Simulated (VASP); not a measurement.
A run of VASP 6.6.1 is set up as follows.

File INCAR:

```
PREC = Accurate
ENCUT = 600
EDIFF = 1E-7
ISMEAR = 0
SIGMA = 0.03
LREAL = F
LASPH = T
NELM = 150
ALGO = Normal
ISIF = 3
LWAVE = F
LCHARG = F
ISPIN = 2
MAGMOM = 0 0 0 0 0 0 0 0 3 3 3 3
LORBIT = 11
LMAXMIX = 4
GGA = PE
IVDW = 12
IBRION = 2
NSW = 90
EDIFFG = -0.005
AMIX = 0.2
BMIX = 1E-4
AMIX_MAG = 0.8
BMIX_MAG = 1E-4
LATTICE_CONSTRAINTS = .TRUE. .TRUE. .FALSE.
LUSENCCL = F
```

KPOINTS

```
regular mesh
0
Gamma
  9 9 1
```

POSCAR

```
CrTe2                                   
1.0
    3.7210430050     -0.0000000002      0.0000000000
   -1.8605214978      3.2225177742      0.0000000000
    0.0000000000      0.0000000000     39.6720939700
  Te              Cr            
     8     4
Direct
     0.3333333300000021    0.6666666599999971    0.2336295426315683
     0.6666666699999979    0.3333333400000029    0.3141174260778454
     0.3333333300000021    0.6666666599999971    0.3852390692729470
     0.6666666699999979    0.3333333400000029    0.4642989660038699
     0.3333333300000021    0.6666666599999971    0.5357010339961306
     0.6666666699999979    0.3333333400000029    0.6147609307270530
     0.3333333300000021    0.6666666599999971    0.6858825739221546
     0.6666666699999979    0.3333333400000029    0.7663704573684317
     0.0000000000000000    0.0000000000000000    0.2741313913971620
     0.0000000000000000    0.0000000000000000    0.4248179031606750
     0.0000000000000000    0.0000000000000000    0.5751820968393249
     0.0000000000000000    0.0000000000000000    0.7258686086028379
```

Potentials or basis: VASP PAW PBE potentials, release 64 (Te, Cr_pv).

Run with:

```bash
$ cat potpaw_PBE.64/Te/POTCAR potpaw_PBE.64/Cr_pv/POTCAR > POTCAR
$ mpirun -np 1 vasp_std > vasp.out
```

Problem. What does it give for the band gap on the k mesh?

Solution. None (metal or under the smearing width).

Problem. Estimate the relaxed cell.

Solution. a = 3.723 Å, b = 3.723 Å, c = 39.672 Å, α = 90.00°, β = 90.00°, γ = 120.00°.

Forces on the atoms (eV/Å):
```
Te   0.000  0.000  0.003
Te   0.000  0.000 -0.002
Te   0.000  0.000  0.001
Te   0.000  0.000  0.000
Te   0.000  0.000  0.000
Te   0.000  0.000 -0.001
Te   0.000  0.000  0.002
Te   0.000  0.000 -0.003
Cr   0.000  0.000  0.004
Cr   0.000  0.000  0.002
Cr   0.000  0.000 -0.002
Cr   0.000  0.000 -0.004
```

Caveat: only a ferromagnetic start was run, and an antiferromagnetic order may lie lower in energy. The run has no spin-orbit coupling, so splittings on Te are missing.

Run time: the PBE+D3(BJ) cell relaxation behind this (12 atoms in its input) took 26 min on one NVIDIA H100 GPU, with one MPI rank of AMD EPYC 7R13 (Zen 3). The host and GPU were shared with other jobs.
